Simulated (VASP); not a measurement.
# CaHg (Pm-3m) in VASP: a series of runs

CaHg is run at these levels: r2SCAN; tasks: single point.

Program: VASP 6.6.1. These are calculated values, not measurements. Logs are shortened: lines on timing, memory, paths and dates and some standing lists are left out, and cuts for length are marked.

**1. The cell of the first run**

Symmetry: Pm-3m, No. 221, cubic system. The conventional cell has a = 3.678 Å, b = 3.678 Å, c = 3.678 Å, α = 90.00°, β = 90.00°, γ = 90.00°. Ca (site symmetry m-3m) has 8 Hg at 3.19 Å and 6 Ca at 3.68 Å within 4.2 Å. Within 4.2 Å of Hg (site symmetry m-3m) lie 8 Ca at 3.19 Å and 6 Hg at 3.68 Å.

**2. Single point, r2SCAN**

File POSCAR:

```
CaHg
1.0
    3.6780078810      0.0000000000      0.0000000000
    0.0000000000      3.6780078810      0.0000000000
    0.0000000000      0.0000000000      3.6780078810
Ca Hg
1 1
Direct
    0.0000000000      0.0000000000      0.0000000000
    0.5000000000      0.5000000000      0.5000000000
```

File INCAR.step1:

```
ALGO = Normal
EDIFF = 1E-4
ENCUT = 520
GGA = PE
ISMEAR = 1
LASPH = T
LCHARG = F
LREAL = F
LWAVE = T
NBANDS = 18
NELM = 80
PREC = Accurate
SIGMA = 0.1
```

File INCAR.step2:

```
ALGO = Normal
EDIFF = 1E-6
ENCUT = 520
ISIF = 2
ISMEAR = 1
ISTART = 1
LASPH = T
LCHARG = F
LMIXTAU = T
LREAL = F
LWAVE = F
METAGGA = R2SCAN
NBANDS = 18
NELM = 80
PREC = Accurate
SIGMA = 0.1
```

File KPOINTS:

```
k-points
0
Gamma
  6 6 6
```

Potentials or basis: VASP PAW PBE potentials, release 64 (Ca_sv, Hg).

Started as:

```
$ cat potpaw_PBE.64/Ca_sv/POTCAR potpaw_PBE.64/Hg/POTCAR > POTCAR
$ cp INCAR.step1 INCAR
$ mpirun -np 1 vasp_std > vasp.out
$ cp INCAR.step2 INCAR
$ mpirun -np 1 vasp_std > vasp.out
```

OUTCAR:

```text
EDIFF = 1E-6
   ENCUT = 520
   ISIF = 2
   ISMEAR = 1
   ISTART = 1
   LASPH = T
   LREAL = F
   METAGGA = R2SCAN
   NELM = 80
   PREC = Accurate

 ion  position               nearest neighbor table
   1  0.000  0.000  0.000-   2 3.19   2 3.19   2 3.19   2 3.19   2 3.19   2 3.19   2 3.19   2 3.19

   2  0.500  0.500  0.500-   1 3.19   1 3.19   1 3.19   1 3.19   1 3.19   1 3.19   1 3.19   1 3.19

  LATTYP: Found a simple cubic cell.
 ALAT       =     3.6780078810

  Lattice vectors:

 A1 = (   3.6780078810,   0.0000000000,   0.0000000000)
 A2 = (   0.0000000000,   3.6780078810,   0.0000000000)
 A3 = (   0.0000000000,   0.0000000000,   3.6780078810)

Analysis of symmetry for initial positions (statically):
=====================================================================
 Subroutine PRICEL returns:
 Original cell was already a primitive cell.

 Routine SETGRP: Setting up the symmetry group for a
 simple cubic supercell.

 Subroutine GETGRP returns: Found 48 space group operations
 (whereof 48 operations were pure point group operations)
 out of a pool of 48 trial point group operations.

The static configuration has the point symmetry O_h .

Analysis of symmetry for dynamics (positions and initial velocities):
=====================================================================
 Subroutine PRICEL returns:
 Original cell was already a primitive cell.

 Routine SETGRP: Setting up the symmetry group for a
 simple cubic supercell.

 Subroutine GETGRP returns: Found 48 space group operations
 (whereof 48 operations were pure point group operations)
 out of a pool of 48 trial point group operations.

The dynamic configuration has the point symmetry O_h .

 Subroutine INISYM returns: Found 48 space group operations
 (whereof 48 operations are pure point group operations),
 and found     1 'primitive' translations

----------------------------------------------------------------------------------------

                                     Primitive cell

  volume of cell :      49.7551

  direct lattice vectors                    reciprocal lattice vectors
     3.678007881  0.000000000  0.000000000     0.271886312  0.000000000  0.000000000
     0.000000000  3.678007881  0.000000000     0.000000000  0.271886312  0.000000000
     0.000000000  0.000000000  3.678007881     0.000000000  0.000000000  0.271886312

  length of vectors
     3.678007881  3.678007881  3.678007881     0.271886312  0.271886312  0.271886312

  position of ions in fractional coordinates (direct lattice)
     0.000000000  0.000000000  0.000000000
     0.500000000  0.500000000  0.500000000

  ion indices of the primitive-cell ions
   primitive index   ion index
                 1           1
                 2           2

----------------------------------------------------------------------------------------

 KPOINTS: k-points

Automatic generation of k-mesh.
 Grid dimensions read from file:
 generate k-points for:    6    6    6

 Generating k-lattice:

  Cartesian coordinates                     Fractional coordinates (reciprocal lattice)
     0.045314385  0.000000000  0.000000000     0.166666667  0.000000000  0.000000000
     0.000000000  0.045314385  0.000000000     0.000000000  0.166666667  0.000000000
     0.000000000  0.000000000  0.045314385     0.000000000  0.000000000  0.166666667

  Length of vectors
     0.045314385  0.045314385  0.045314385

  Shift w.r.t. Gamma in fractional coordinates (k-lattice)
     0.000000000  0.000000000  0.000000000

 Subroutine IBZKPT returns following result:
 ===========================================

 Found     20 irreducible k-points:

 Following reciprocal coordinates:
            Coordinates               Weight
  0.000000  0.000000  0.000000      1.000000
  0.166667  0.000000  0.000000      6.000000
  0.333333  0.000000  0.000000      6.000000
  0.500000  0.000000  0.000000      3.000000
  0.166667  0.166667  0.000000     12.000000
  0.333333  0.166667  0.000000     24.000000
[... 12 lines left out ...]
  0.500000  0.500000  0.333333      6.000000
  0.500000  0.500000  0.500000      1.000000
   k-points           NKPTS =     20   k-points in BZ     NKDIM =     20   number of bands    NBANDS=     18
   number of dos      NEDOS =    301   number of ions     NIONS =      2
   total plane-waves  NPLWV =  21952
   dimension x,y,z NGX =    28 NGY =   28 NGZ =   28
   dimension x,y,z NGXF=    56 NGYF=   56 NGZF=   56
   ions per type =               1   1
   NGX,Y,Z   is equivalent  to a cutoff of  12.66, 12.66, 12.66 a.u.
   NGXF,Y,Z  is equivalent  to a cutoff of  25.31, 25.31, 25.31 a.u.
 SYSTEM =  unknown system
   PREC   = accura    normal or accurate (medium, high low for compatibility)
   ISTART =      1    job   : 0-new  1-cont  2-samecut
   ICHARG =      0    charge: 1-file 2-atom 10-const
   ISPIN  =      1    spin polarized calculation?
   LNONCOLLINEAR =      F non collinear calculations
   LSORBIT =      F    spin-orbit coupling
   LASPH  =      T    aspherical Exc in radial PAW
   ENCUT  =  520.0 eV  38.22 Ry    6.18 a.u.   6.84  6.84  6.84*2*pi/ulx,y,z
   NELM   =     80;   NELMIN=  2; NELMDL=  0     # of ELM steps
   EDIFF  = 0.1E-05   stopping-criterion for ELM
   LREAL  =      F    real-space projection
   EDIFFG = 0.1E-04   stopping-criterion for IOM
   NSW    =      0    number of steps for IOM
   IBRION =     -1    ionic relax: 0-MD 1-quasi-New 2-CG
   NFREE  =      0    steps in history (QN), initial steepest desc. (CG)
   ISIF   =      2    stress and relaxation
   ISYM   =      2    0-nonsym 1-usesym 2-fastsym
   POTIM  = 0.5000    time-step for ionic-motion
   TEBEG  =    0.0;   TEEND  =   0.0 temperature during run
   PSTRESS=    0.0 pullay stress
   NELECT =      22.0000    total number of electrons
   NUPDOWN=      -1.0000    fix difference up-down
   EMIN   =  10.00;   EMAX   =-10.00  energy-range for DOS
   EFERMI =   0.00;   METHOD = LEGACY
   ISMEAR =     1;   SIGMA  =   0.10  broadening in eV -4-tet -1-fermi 0-gaus
   EFERMI_NEDOS =   21; number of points for ismear=-14 and -15
   IALGO  =     38    algorithm
   IMIX   =      4    mixing-type and parameters
     AMIX     =   0.40;   BMIX     =  1.00
     AMIX_MAG =   1.60;   BMIX_MAG =  1.00
  volume/ion in A,a.u.               =      24.88       167.88
  Fermi-wavevector in a.u.,A,eV,Ry     =   1.247201  2.356868 21.163998  1.555510
  Thomas-Fermi vector in A             =   2.381344
   LORBIT       =      0    0 simple, 1 ext, 2 COOP (PROOUT), +10 PAW based schemes
   METAGGA = R2SCAN    functional components
   LHFCALC =     F    Hartree Fock is set to
   AEXX    =    0.0000 exact exchange contribution
   IVDW    =     0    specifies the selected vdW correction
   LEPSILON=     F    determine dielectric tensor
   LRPA    =     F    only Hartree local field effects (RPA)
 non-spin polarized calculation
 Methfessel and Paxton  Order N= 1 SIGMA  =   0.10
  energy-cutoff  :      520.00
  volume of cell :       49.76
 maximum number of plane-waves:      1376
 NGX is ok and might be reduce to    28
   NGX = 13   NGY = 13   NGZ = 13

 number of electron      22.0000000 magnetization

 Free energy of the ion-electron system (eV)
  ---------------------------------------------------
  ext. energy  EPLUGINS =         0.00000000
  ---------------------------------------------------
  free energy    TOTEN  =       -57.51015479 eV

  energy without entropy =      -57.50709859  energy(sigma->0) =      -57.50913605

 E-fermi :   3.6550     XC(G=0): -10.7283

 val. band max:        3.6506563238   @ k =   0.3333   0.3333   0.3333
 cond. band min:       3.7239727707   @ k =   0.3333   0.3333   0.1667
 fundamental gap:      0.0733164469
 Fermi energy:         3.6550364499

 k-point     1 :       0.0000    0.0000    0.0000
  band No.  band energies     occupation
      1     -39.2974      2.00000
      2     -19.3945      2.00000
      3     -19.3945      2.00000
      4     -19.3945      2.00000
      5      -4.4429      2.00000
      6      -4.4429      2.00000
[... 10 lines left out ...]
     17       8.6816      0.00000
     18       8.6816      0.00000

 k-point     2 :       0.1667    0.0000    0.0000
  band No.  band energies     occupation
      1     -39.2945      2.00000
      2     -19.4367      2.00000
      3     -19.3918      2.00000
      4     -19.3918      2.00000
      5      -4.4162      2.00000
      6      -4.3560      2.00000
[... 10 lines left out ...]
     17      10.2891      0.00000
     18      10.2891      0.00000

 k-point     3 :       0.3333    0.0000    0.0000
  band No.  band energies     occupation
      1     -39.2888      2.00000
      2     -19.5198      2.00000
      3     -19.3862      2.00000
      4     -19.3862      2.00000
      5      -4.3618      2.00000
      6      -4.2033      2.00000
[... 10 lines left out ...]
     17      12.3179      0.00000
     18      12.3179      0.00000

 k-point     4 :       0.5000    0.0000    0.0000
  band No.  band energies     occupation
      1     -39.2859      2.00000
      2     -19.5608      2.00000
      3     -19.3835      2.00000
      4     -19.3835      2.00000
      5      -4.3342      2.00000
      6      -4.1277      2.00000
[... 10 lines left out ...]
     17      13.4853      0.00000
     18      14.0429      0.00000

 k-point     5 :       0.1667    0.1667    0.0000
  band No.  band energies     occupation
      1     -39.2917      2.00000
      2     -19.4368      2.00000
      3     -19.4281      2.00000
      4     -19.3885      2.00000
      5      -4.3689      2.00000
      6      -4.2349      2.00000
[... 10 lines left out ...]
     17       9.5346      0.00000
     18      11.0164      0.00000

 k-point     6 :       0.3333    0.1667    0.0000
  band No.  band energies     occupation
      1     -39.2861      2.00000
      2     -19.5130      2.00000
      3     -19.4238      2.00000
      4     -19.3822      2.00000
      5      -4.3154      2.00000
      6      -4.0854      2.00000
[... 10 lines left out ...]
     17      10.5250      0.00000
     18      12.5160      0.00000

 k-point     7 :       0.5000    0.1667    0.0000
  band No.  band energies     occupation
      1     -39.2833      2.00000
      2     -19.5525      2.00000
      3     -19.4198      2.00000
      4     -19.3790      2.00000
      5      -4.2909      2.00000
      6      -4.1087      2.00000
[... 10 lines left out ...]
     17      11.3293      0.00000
     18      13.0340      0.00000

 k-point     8 :       0.3333    0.3333    0.0000
  band No.  band energies     occupation
      1     -39.2808      2.00000
      2     -19.5031      2.00000
      3     -19.4946      2.00000
      4     -19.3741      2.00000
      5      -4.2939      2.00000
      6      -4.2405      2.00000
[... 10 lines left out ...]
     17       9.8307      0.00000
     18      12.2636      0.00000
[... 145 lines left out ...]
     17       9.4570      0.00000
     18      11.5630      0.00000

 k-point    16 :       0.5000    0.5000    0.1667
  band No.  band energies     occupation
      1     -39.2728      2.00000
      2     -19.5239      2.00000
      3     -19.5239      2.00000
      4     -19.4030      2.00000
      5      -4.3690      2.00000
      6      -4.1048      2.00000
[... 10 lines left out ...]
     17       9.3478      0.00000
     18      10.9416      0.00000

 k-point    17 :       0.3333    0.3333    0.3333
  band No.  band energies     occupation
      1     -39.2728      2.00000
      2     -19.4868      2.00000
      3     -19.4844      2.00000
      4     -19.4844      2.00000
      5      -4.2180      2.00000
      6      -4.1390      2.00000
[... 10 lines left out ...]
     17      10.6863      0.00000
     18      10.6863      0.00000

 k-point    18 :       0.5000    0.3333    0.3333
  band No.  band energies     occupation
      1     -39.2702      2.00000
      2     -19.5216      2.00000
      3     -19.4810      2.00000
      4     -19.4803      2.00000
      5      -4.2616      2.00000
      6      -4.1825      2.00000
[... 10 lines left out ...]
     17       9.6699      0.00000
     18      11.8586      0.00000

 k-point    19 :       0.5000    0.5000    0.3333
  band No.  band energies     occupation
      1     -39.2675      2.00000
      2     -19.5169      2.00000
      3     -19.5169      2.00000
      4     -19.4769      2.00000
      5      -4.2788      2.00000
      6      -4.1925      2.00000
[... 10 lines left out ...]
     17       9.3879      0.00000
     18      10.6479      0.00000

 k-point    20 :       0.5000    0.5000    0.5000
  band No.  band energies     occupation
      1     -39.2649      2.00000
      2     -19.5134      2.00000
      3     -19.5134      2.00000
      4     -19.5134      2.00000
      5      -4.2351      2.00000
      6      -4.2351      2.00000
[... 10 lines left out ...]
     17       9.6163      0.00000
     18       9.6163      0.00000

------------------------ aborting loop because EDIFF is reached ----------------------------------------

  FORCE on cell =-STRESS in cart. coord.  units (eV):
  Direction    XX          YY          ZZ          XY          YZ          ZX
  --------------------------------------------------------------------------------------
  -------------------------------------------------------------------------------------
  Total        1.0776565      1.0776565      1.0776565      0.0000000      0.0000000      0.0000000
  in kB       34.7018772     34.7018772     34.7018772      0.0000000      0.0000000      0.0000000
  external PRESSURE =      34.7018772 kB  Pullay stress =       0.0000000 kB

 VOLUME and BASIS-vectors are now :
 -----------------------------------------------------------------------------
  energy-cutoff  :      520.00
  volume of cell :       49.76
      direct lattice vectors                 reciprocal lattice vectors
     3.678007881  0.000000000  0.000000000     0.271886312  0.000000000  0.000000000
     0.000000000  3.678007881  0.000000000     0.000000000  0.271886312  0.000000000
     0.000000000  0.000000000  3.678007881     0.000000000  0.000000000  0.271886312

 POSITION                                       TOTAL-FORCE (eV/Angst)
 -----------------------------------------------------------------------------------
      0.00000      0.00000      0.00000         0.000000      0.000000      0.000000
      1.83900      1.83900      1.83900         0.000000      0.000000      0.000000
 -----------------------------------------------------------------------------------
    total drift:                               -0.000000      0.000000      0.000000

  FREE ENERGIE OF THE ION-ELECTRON SYSTEM (eV)
  ---------------------------------------------------
  free  energy   TOTEN  =       -57.5101547878 eV

  energy  without entropy=      -57.5070985894  energy(sigma->0) =      -57.50913605
```

Wall time 54 s (1 thread of Intel Xeon Platinum 8488C (Sapphire Rapids), shared host); peak memory 0.17 GiB.

What came out:

| Item | Value |
| --- | --- |
| Free energy | -57.5102 eV |
| Pressure | 3.5 GPa |
| Band gap on the k mesh | zero (bands 11 and 12 overlap by 3.03 eV) |

Caveat: the cell stands under pressure; the PAW data sets were made with another functional, which shifts forces and pressure a little; spin-orbit coupling is left out, which moves the levels of the heavy elements.

**3. Single point, r2SCAN**

This run uses another cell than the first one, of 25.41 Å³/atom.

File POSCAR:

```
CaHg
1.0
    3.7039101984      0.0000000000      0.0000000000
    0.0000000000      3.7039101984      0.0000000000
    0.0000000000      0.0000000000      3.7039101984
Ca Hg
1 1
Direct
    0.0000000000      0.0000000000      0.0000000000
    0.5000000000      0.5000000000      0.5000000000
```

File INCAR.step1:

```
SYSTEM = CaHg
PREC = Accurate
ENCUT = 520
ISMEAR = 1
SIGMA = 0.1
LREAL = .False.
LASPH = .True.
NELM = 100
NBANDS = 18
GGA = PE
ALGO = Normal
EDIFF = 1E-4
LWAVE = .True.
LCHARG = .False.
```

File INCAR.step2:

```
SYSTEM = CaHg
PREC = Accurate
ENCUT = 520
EDIFF = 1E-6
ISMEAR = 1
SIGMA = 0.1
LREAL = .False.
LASPH = .True.
NELM = 100
ALGO = Normal
ISIF = 2
LWAVE = .False.
LCHARG = .True.
METAGGA = R2SCAN
LMIXTAU = .True.
LELF = .True.
LVHAR = .True.
NBANDS = 18
ISTART = 1
```

File KPOINTS:

```
Automatic mesh
0
Gamma
  6 6 6
  0 0 0
```

Potentials or basis: VASP PAW PBE potentials, release 64 (Ca_sv, Hg).

Started as:

```
$ cat potpaw_PBE.64/Ca_sv/POTCAR potpaw_PBE.64/Hg/POTCAR > POTCAR
$ cp INCAR.step1 INCAR
$ mpirun -np 1 vasp_std > vasp.out
$ cp INCAR.step2 INCAR
$ mpirun -np 1 vasp_std > vasp.out
```

It took 48 s on 1 thread of Intel Xeon Platinum 8488C (Sapphire Rapids), shared host; peak memory 0.17 GiB.

Results (log left out):

| Property | Result |
| --- | --- |
| Free energy | -57.5301 eV |
| Pressure | 2.4 GPa |
| Band gap on the k mesh | zero (bands 11 and 12 overlap by 2.97 eV) |

Levels at points of the mesh, in eV from the Fermi level:
```csv
k point,band 9,band 10,band 11,band 12,band 13,band 14
"(0.00, 0.00, 0.00)",-7.46,-7.46,2.12,2.12,4.81,4.81
"(0.50, 0.00, 0.00)",-7.41,-5.24,-2.91,2.05,2.56,2.56
"(0.50, 0.50, 0.00)",-7.11,-4.21,-0.54,-0.54,2.12,4.22
"(0.50, 0.50, 0.50)",-7.10,-1.83,-0.85,-0.85,-0.85,5.65
```

Caveat: the PAW data sets were made with another functional, which shifts forces and pressure a little; spin-orbit coupling is left out, which moves the levels of the heavy elements.
